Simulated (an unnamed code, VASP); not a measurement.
Given: the input of a run of the unnamed code on MnHg.

Contents of input.yaml:

```yaml
crystal:
  lattice:
    - [3.315, 0.0, 0.0]
    - [0.0, 3.315, 0.0]
    - [0.0, 0.0, 3.315]
  atoms:
    - { symbol: Hg, position: [0.0, 0.0, 0.0] }
    - { symbol: Mn, position: [0.5, 0.5, 0.5], spin: 4.0 }
hamiltonian:
  xc: lda
  pseudopotentials: { kind: paw }
magnetization:
  spin_polarized: true
kpoints:
  mp_grid: { grid: [8, 8, 8] }
scf:
  occupations: { method: gaussian, width: 0.05 }
output:
  forces: true
  stress: true
  eigenvalues: true
```

Potentials or basis: unnamed-code PAW.

Command:

```console
$ dft run input.yaml --threads 2 --pin off --max-ram 5632MiB --backend cpu --events-out ev --progress --plain --runs-dir out
```

Task: Translate it to VASP 6.6.1. Potentials there: VASP PAW LDA potentials, release 64 (Hg_sv_GW, Mn_GW).

Result: As run (the cutoff follows the program's own potentials):

File INCAR:

```
PREC = Accurate ; ENCUT = 550
EDIFF = 1E-7 ; ISMEAR = 0
SIGMA = 0.05 ; LREAL = False
LASPH = True ; NELM = 120
ALGO = Fast ; ISIF = 2
LWAVE = False ; LCHARG = False
ISPIN = 2 ; MAGMOM = 0 4
LORBIT = 11 ; LMAXMIX = 4
NBANDS = 24
```

Contents of KPOINTS:

```
Automatic mesh
0
Gamma
  8 8 8
```

The input POSCAR:

```
MnHg
1.0
    3.3150000000      0.0000000000      0.0000000000
    0.0000000000      3.3150000000      0.0000000000
    0.0000000000      0.0000000000      3.3150000000
Hg Mn
1 1
Direct
    0.0000000000      0.0000000000      0.0000000000
    0.5000000000      0.5000000000      0.5000000000
```

Potentials or basis: VASP PAW LDA potentials, release 64 (Hg_sv_GW, Mn_GW).

Run with:

```bash
$ cat potpaw_LDA.64/Hg_sv_GW/POTCAR potpaw_LDA.64/Mn_GW/POTCAR > POTCAR
$ mpirun -np 1 vasp_std > vasp.out
```

Both were run:

|  | VASP | unnamed code | unnamed code less VASP |
| --- | --- | --- | --- |
| gap on the k mesh at the Fermi level (eV) | none | none | - |
| pressure (GPa) | -10.5 | -9.8 | +0.71 |
| net moment per atom (μB) | 1.86 | 1.89 | +0.029 |
| size of the moment on the site where the two differ most (μB) | 3.64 | 3.74 | +0.105 |

Site moments also hang on the region over which each program counts them. A gap of «none» marks a metal or a gap that the smearing closes. The two sets of potentials don't hold the same shells in valence.

Caveats: the PAW data sets come from PBE, with cores solved anew for the run's functional, which leaves a small shift of forces and pressure (unnamed code). The runs have no spin-orbit coupling, so splittings on Hg are missing.

Time and hardware:

|  | unnamed code | VASP |
| --- | --- | --- |
| wall time | 2.7 s | not given |
| run on | 2 threads | 1 core |
| processor | Arm Neoverse V1 | Intel Xeon Platinum 8259CL (Skylake/Cascade Lake) |
| launch command | `dft run input.yaml --threads 2 --pin off --max-ram 5632MiB --backend cpu --events-out ev --progress --plain --runs-dir out` | `mpirun -np 1 vasp_std > vasp.out` |

Each time is that of a single run on a shared host, so it is rough. A time includes anything else that the run computed. The unnamed code was a development build. These times show the scale of the cost.
